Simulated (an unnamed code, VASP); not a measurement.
**Cross-check of AlRu between VASP and the unnamed code**

Aim: how closely do two programs agree when they are given the same cell, functional and k mesh? The cell is taken from a series of runs on this material, whose earlier steps may have relaxed, scaled, displaced or heated it; both programs get it as it stands.

Main program and level: unnamed code; plane waves, with VASP 6.6.1 beside it; LDA.

## (1) The structure

Symmetry: P4/mmm, No. 123, tetragonal system. The conventional cell has a = 2.895 Å, b = 2.895 Å, c = 3.014 Å, α = 90.00°, β = 90.00°, γ = 90.00°. Nearest to Al lie 8 Ru at 2.54 Å. Nearest to Ru lie 8 Al at 2.54 Å. Farther neighbours are not listed.

Coordinates:

```cif
data_structure
_symmetry_space_group_name_H-M 'P 1'
_symmetry_Int_Tables_number 1
_cell_length_a 2.8946
_cell_length_b 2.8946
_cell_length_c 3.0142
_cell_angle_alpha 90.000
_cell_angle_beta 90.000
_cell_angle_gamma 90.000
_cell_volume 25.25
loop_
_atom_site_label
_atom_site_type_symbol
_atom_site_fract_x
_atom_site_fract_y
_atom_site_fract_z
_atom_site_occupancy
Al1 Al 0.00000 0.00000 0.00000 1
Ru2 Ru 0.50000 0.50000 0.50000 1
```

## (2) VASP: zone-centre phonons, LDA

Second derivatives magnify differences that forces hide, and they need a tight electronic threshold.

Lines of VASP's logs that name or quote its potential files are left out.

The input, INCAR:

```
SYSTEM = AlRu
PREC = Accurate
ENCUT = 500
EDIFF = 1E-08
NELM = 120
ISMEAR = 1
SIGMA = 0.2
LREAL = .FALSE.
ALGO = Normal
GGA = CA
NBANDS = 14
LASPH = .TRUE.
LORBIT = 11
LWAVE = .FALSE.
LCHARG = .FALSE.
ISIF = 2
IBRION = 8
GGA_COMPAT = .FALSE.
KPAR = 2
```

The input, POSCAR:

```
AlRu
1.0
    2.8945655947      0.0000000000      0.0000000000
    0.0000000000      2.8945655947      0.0000000000
    0.0000000000      0.0000000000      3.0141513058
Al Ru
1 1
Direct
    0.0000000000      0.0000000000      0.0000000000
    0.5000000000      0.5000000000      0.5000000000
```

The input, KPOINTS:

```
Automatic mesh
0
Gamma
16 16 16
0 0 0
```

Potentials, in the order of the species: Al and Ru_pv (LDA family, release 64).

Run with:

```
$ mpirun -np 2 vasp_std
```

Numbers of over 12 decimals in the logs are rounded to 6 here.

What it wrote:

```text
[banner, memory and clock lines left out]
running    2 mpi-ranks, on    1 nodes
 distrk:  each k-point on    1 cores,    2 groups
 distr:  one band on    1 cores,    1 groups

 POSCAR found type information on POSCAR AlRu
 POSCAR found :  2 types and       2 ions
 LDA part: xc-table for (Slater(with rela. corr.)+CA(PZ))
 , standard interpolation
 POSCAR, INCAR and KPOINTS ok, starting setup
 FFT: planning ... GRIDC
 FFT: planning ... GRID_SOFT
 FFT: planning ... GRID
 WAVECAR not read
 entering main loop
       N       E                     dE             d eps       ncg     rms          rms(c)
DAV:   1     0.111923632362E+03    0.11192E+03   -0.93102E+03 11740   0.111E+03
DAV:   2    -0.149800138040E+02   -0.12690E+03   -0.12121E+03 12624   0.318E+02
DAV:   3    -0.168423132824E+02   -0.18623E+01   -0.18536E+01 13842   0.408E+01
DAV:   4    -0.168563863101E+02   -0.14073E-01   -0.14070E-01 14450   0.357E+00
DAV:   5    -0.168566252854E+02   -0.23898E-03   -0.23887E-03 14358   0.389E-01    0.140E+01
DAV:   6    -0.162407898110E+02    0.61584E+00   -0.25162E+00 12114   0.184E+01    0.258E+00
DAV:   7    -0.161742168839E+02    0.66573E-01   -0.19499E-01 12132   0.520E+00    0.243E+00
DAV:   8    -0.161542965936E+02    0.19920E-01   -0.20368E-02 14310   0.110E+00    0.211E-01
DAV:   9    -0.161541517029E+02    0.14489E-03   -0.68430E-04 14204   0.149E-01    0.134E-01
DAV:  10    -0.161541356382E+02    0.16065E-04   -0.38487E-05 13774   0.729E-02    0.146E-02
DAV:  11    -0.161541345001E+02    0.11381E-05   -0.49181E-06 14424   0.265E-02    0.742E-03
DAV:  12    -0.161541344225E+02    0.77598E-07   -0.12118E-07 14232   0.351E-03    0.129E-03
DAV:  13    -0.161541344175E+02    0.49649E-08   -0.59007E-09 10960   0.825E-04
   1 F= -.16154134E+02 E0= -.16153692E+02  d E =-.132865E-02
 Linear response reoptimize wavefunctions to high precision
DAV:   1    -0.161541344176E+02   -0.47066E-10   -0.44903E-10 10594   0.223E-04
 Linear response DOF=           4
 Linear response progress:
  Degree of freedom:   1/  4
       N       E                     dE             d eps       ncg     rms          rms(c)
RMM:   1    -0.647459587407E-02   -0.64746E-02    0.33564E-03 37273   0.113E+00
RMM:   2    -0.598755672801E-02    0.48704E-03   -0.37977E-04 30330   0.145E-01    0.618E-02
RMM:   3    -0.592989715235E-02    0.57660E-04   -0.16192E-04 30080   0.792E-02    0.295E-02
RMM:   4    -0.599463717917E-02   -0.64740E-04   -0.86302E-05 32077   0.540E-02    0.695E-03
RMM:   5    -0.599837865430E-02   -0.37415E-05   -0.23719E-06 30786   0.146E-02    0.181E-03
RMM:   6    -0.600169480440E-02   -0.33162E-05   -0.20940E-07 35176   0.390E-03    0.688E-04
RMM:   7    -0.600033430315E-02    0.13605E-05   -0.22508E-08 32829   0.114E-03    0.967E-05
RMM:   8    -0.600047051944E-02   -0.13622E-06   -0.25575E-09 34469   0.298E-04    0.688E-05
RMM:   9    -0.600054269477E-02   -0.72175E-07   -0.88263E-10 36770   0.871E-05    0.164E-05
RMM:  10    -0.600054339794E-02   -0.70317E-09   -0.74369E-10 35900   0.320E-05    0.302E-06
 first order change of Fermi-energy   0.13716E-03
 force on displaced ion       1 direction 1 :  -8.872   0.000   0.000
 Linear response progress:
  Degree of freedom:   2/  4
       N       E                     dE             d eps       ncg     rms          rms(c)
RMM:   1    -0.714837118307E-02   -0.71484E-02    0.90099E-03 20540   0.127E+00
RMM:   2    -0.677855122467E-02    0.36982E-03   -0.47416E-04 17039   0.161E-01    0.692E-02
RMM:   3    -0.668021539005E-02    0.98336E-04   -0.25886E-04 16668   0.955E-02    0.312E-02
RMM:   4    -0.674943823320E-02   -0.69223E-04   -0.11818E-04 17770   0.609E-02    0.775E-03
RMM:   5    -0.675185547706E-02   -0.24172E-05   -0.35013E-06 16951   0.175E-02    0.223E-03
RMM:   6    -0.675724015229E-02   -0.53847E-05   -0.43358E-07 19083   0.516E-03    0.830E-04
RMM:   7    -0.675514485875E-02    0.20953E-05   -0.45252E-08 18273   0.157E-03    0.112E-04
RMM:   8    -0.675523776575E-02   -0.92907E-07   -0.37088E-09 18940   0.372E-04    0.878E-05
RMM:   9    -0.675530964245E-02   -0.71877E-07   -0.16662E-09 20224   0.945E-05    0.131E-05
RMM:  10    -0.675532646099E-02   -0.16819E-07   -0.63642E-10 19455   0.411E-05    0.525E-06
RMM:  11    -0.675532786661E-02   -0.14056E-08    0.23224E-10 21392   0.169E-05    0.295E-06
 first order change of Fermi-energy  -0.16434E-03
 force on displaced ion       1 direction 3 :  -0.000   0.000  -9.460
 Linear response progress:
  Degree of freedom:   3/  4
       N       E                     dE             d eps       ncg     rms          rms(c)
RMM:   1    -0.528204096524E+00   -0.52820E+00    0.41115E+00 21402   0.640E+01
RMM:   2    -0.637200822150E+00   -0.10900E+00   -0.11732E-01 30311   0.304E+00    0.155E-01
RMM:   3    -0.637326512482E+00   -0.12569E-03   -0.21563E-03 35077   0.362E-01    0.871E-02
RMM:   4    -0.636837008051E+00    0.48950E-03   -0.21056E-04 35356   0.135E-01    0.208E-02
RMM:   5    -0.636765566964E+00    0.71441E-04   -0.15532E-05 37443   0.336E-02    0.943E-03
RMM:   6    -0.636719894061E+00    0.45673E-04   -0.14835E-06 38366   0.972E-03    0.855E-04
RMM:   7    -0.636721505774E+00   -0.16117E-05   -0.38018E-07 39121   0.229E-03    0.330E-04
RMM:   8    -0.636723074290E+00   -0.15685E-05   -0.23905E-07 39806   0.833E-04    0.116E-04
RMM:   9    -0.636723781154E+00   -0.70686E-06   -0.12471E-07 41147   0.379E-04    0.647E-05
RMM:  10    -0.636724974044E+00   -0.11929E-05   -0.83732E-08 40285   0.251E-04    0.611E-06
RMM:  11    -0.636724877291E+00    0.96753E-07   -0.51085E-08 44947   0.145E-04    0.367E-06
RMM:  12    -0.636724796775E+00    0.80516E-07   -0.31619E-08 44597   0.109E-04    0.102E-06
RMM:  13    -0.636724784277E+00    0.12498E-07   -0.24707E-08 45270   0.896E-05    0.812E-07
RMM:  14    -0.636724789681E+00   -0.54039E-08   -0.21030E-08 44124   0.799E-05    0.479E-07
 first order change of Fermi-energy   0.77258E-03
 force on displaced ion       2 direction 1 :  -8.875   0.000   0.000
 Linear response progress:
  Degree of freedom:   4/  4
       N       E                     dE             d eps       ncg     rms          rms(c)
RMM:   1    -0.536033474336E+00   -0.53603E+00    0.42459E+00 11960   0.641E+01
RMM:   2    -0.645764167027E+00   -0.10973E+00   -0.11888E-01 16835   0.304E+00    0.165E-01
RMM:   3    -0.646012342231E+00   -0.24818E-03   -0.21227E-03 19365   0.355E-01    0.929E-02
RMM:   4    -0.645651152055E+00    0.36119E-03   -0.22284E-04 19382   0.137E-01    0.208E-02
RMM:   5    -0.645566146315E+00    0.85006E-04   -0.17240E-05 20773   0.344E-02    0.108E-02
RMM:   6    -0.645494552850E+00    0.71593E-04   -0.17621E-06 20719   0.102E-02    0.645E-04
RMM:   7    -0.645497238127E+00   -0.26853E-05   -0.36276E-07 22065   0.239E-03    0.331E-04
RMM:   8    -0.645501712883E+00   -0.44748E-05   -0.28390E-07 21990   0.819E-04    0.131E-04
RMM:   9    -0.645503202391E+00   -0.14895E-05   -0.19892E-07 22104   0.450E-04    0.447E-05
RMM:  10    -0.645503903593E+00   -0.70120E-06   -0.10311E-07 23324   0.266E-04    0.763E-06
RMM:  11    -0.645503838805E+00    0.64788E-07   -0.78522E-08 24372   0.153E-04    0.331E-06
RMM:  12    -0.645503770599E+00    0.68206E-07   -0.48457E-08 25279   0.114E-04    0.113E-06
RMM:  13    -0.645503746904E+00    0.23695E-07   -0.29308E-08 25112   0.913E-05    0.756E-07
RMM:  14    -0.645503753824E+00   -0.69200E-08   -0.21706E-08 24210   0.799E-05    0.375E-07
 first order change of Fermi-energy   0.20485E-02
 force on displaced ion       2 direction 3 :  -0.000   0.000  -9.468
 Linear response finished
```

Parts of OUTCAR (step 2):

```text
ion  position               nearest neighbor table
   1  0.000  0.000  0.000-   2 2.54   2 2.54   2 2.54   2 2.54   2 2.54   2 2.54   2 2.54   2 2.54

  LATTYP: Found a simple tetragonal cell.
 ALAT       =     2.8945655947
 C/A-ratio  =     1.0413138715

 Subroutine GETGRP returns: Found 16 space group operations
 (whereof 16 operations were pure point group operations)

The static configuration has the point symmetry D_4h.

 Found    405 irreducible k-points:

   k-points           NKPTS =    405   k-points in BZ     NKDIM =    405   number of bands    NBANDS=     14

   dimension x,y,z NGX =    24 NGY =   24 NGZ =   24
   dimension x,y,z NGXF=    48 NGYF=   48 NGZF=   48

   ENCUT  =  500.0 eV  36.75 Ry    6.06 a.u.   5.28  5.28  5.50*2*pi/ulx,y,z

   NELECT =      17.0000    total number of electrons

 k-points in reciprocal lattice and weights: Automatic mesh
   0.00000000  0.00000000  0.00000000       0.000
   0.06250000  0.00000000  0.00000000       0.001
   0.12500000  0.00000000  0.00000000       0.001
   0.18750000  0.00000000  0.00000000       0.001
   0.25000000  0.00000000  0.00000000       0.001
   0.31250000  0.00000000  0.00000000       0.001
   0.37500000  0.00000000  0.00000000       0.001
   0.43750000  0.00000000  0.00000000       0.001
   0.50000000  0.00000000  0.00000000       0.000
[...]
0.50000000  0.43750000  0.50000000       0.001
   0.50000000  0.50000000  0.50000000       0.000

 average (electrostatic) potential at core
       1 -65.8751       2 -67.5959

  Total        1.3097003      1.3097003      0.1056041      0.0000000      0.0000000      0.0000000
  in kB       83.0903641     83.0903641      6.6997633      0.0000000      0.0000000      0.0000000
  external PRESSURE =      57.6268305 kB  Pullay stress =       0.0000000 kB

  energy-cutoff  :      500.00
  volume of cell :       25.25
      direct lattice vectors                 reciprocal lattice vectors
     2.894565595  0.000000000  0.000000000     0.345474983  0.000000000  0.000000000
     0.000000000  2.894565595  0.000000000     0.000000000  0.345474983  0.000000000
     0.000000000  0.000000000  3.014151306     0.000000000  0.000000000  0.331768348

 POSITION                                       TOTAL-FORCE (eV/Angst)
 -----------------------------------------------------------------------------------
      0.00000      0.00000      0.00000         0.000000      0.000000      0.000000
      1.44728      1.44728      1.50708         0.000000      0.000000      0.000000
 -----------------------------------------------------------------------------------
    total drift:                                0.000000     -0.000000     -0.000000

 Eigenvectors and eigenvalues of the dynamical matrix
 ----------------------------------------------------

   1 f  =   10.420614 THz    65.474649 2PiTHz  347.594269 cm-1    43.096177 meV
             X         Y         Z           dx          dy          dz
      0.000000  0.000000  0.000000     0.000000    0.000000    0.888345
      1.447283  1.447283  1.507076    -0.000000    0.000000   -0.459177

   2 f  =   10.091003 THz    63.403641 2PiTHz  336.599624 cm-1    41.733016 meV
             X         Y         Z           dx          dy          dz
      0.000000  0.000000  0.000000     0.888390    0.000000   -0.000000
      1.447283  1.447283  1.507076    -0.459090   -0.000000    0.000000

   3 f  =   10.091003 THz    63.403641 2PiTHz  336.599624 cm-1    41.733016 meV
             X         Y         Z           dx          dy          dz
      0.000000  0.000000  0.000000    -0.000000    0.888390    0.000000
      1.447283  1.447283  1.507076    -0.000000   -0.459090    0.000000

   4 f/i=    0.000724 THz     0.004549 2PiTHz    0.024149 cm-1     0.002994 meV
             X         Y         Z           dx          dy          dz
      0.000000  0.000000  0.000000    -0.459090   -0.000000    0.000000
      1.447283  1.447283  1.507076    -0.888390    0.000000    0.000000

   5 f/i=    0.000724 THz     0.004549 2PiTHz    0.024149 cm-1     0.002994 meV
             X         Y         Z           dx          dy          dz
      0.000000  0.000000  0.000000    -0.000000    0.459090    0.000000
      1.447283  1.447283  1.507076    -0.000000    0.888390    0.000000

   6 f/i=    0.001765 THz     0.011093 2PiTHz    0.058889 cm-1     0.007301 meV
             X         Y         Z           dx          dy          dz
      0.000000  0.000000  0.000000    -0.000000    0.000000   -0.459177
      1.447283  1.447283  1.507076     0.000000    0.000000   -0.888345

 ELASTIC MODULI CONTR FROM IONIC RELAXATION (kBar)
 Direction    XX          YY          ZZ          XY          YZ          ZX
 --------------------------------------------------------------------------------
 XX           0.0000      0.0000      0.0000      0.0000      0.0000      0.0000
 YY           0.0000      0.0000      0.0000      0.0000      0.0000      0.0000
 ZZ           0.0000      0.0000      0.0000      0.0000      0.0000      0.0000
 XY           0.0000      0.0000      0.0000      0.0000      0.0000      0.0000
 YZ           0.0000      0.0000      0.0000      0.0000      0.0000      0.0000
 ZX           0.0000      0.0000      0.0000      0.0000      0.0000      0.0000
 --------------------------------------------------------------------------------
```

This run has no spin polarisation. Its electron count is odd, so without a moment it is a metal by construction.

(Part 1 of 2 ends here.)

[Lines on the potential files, build, host, timing and source positions are cut from VASP's logs without a mark.]

[Logs are printed without paths, hosts, clocks, repeated set-up lines and the standing remarks that a program may print on its own settings, such as how far it seeks lower states.]

[Hosts, paths, dates, database ids (printed as entryN), source tags and the programs' standing remarks are cut or masked in the printed files.]

[VASP runs that did not converge can be left out without a line of their own.]
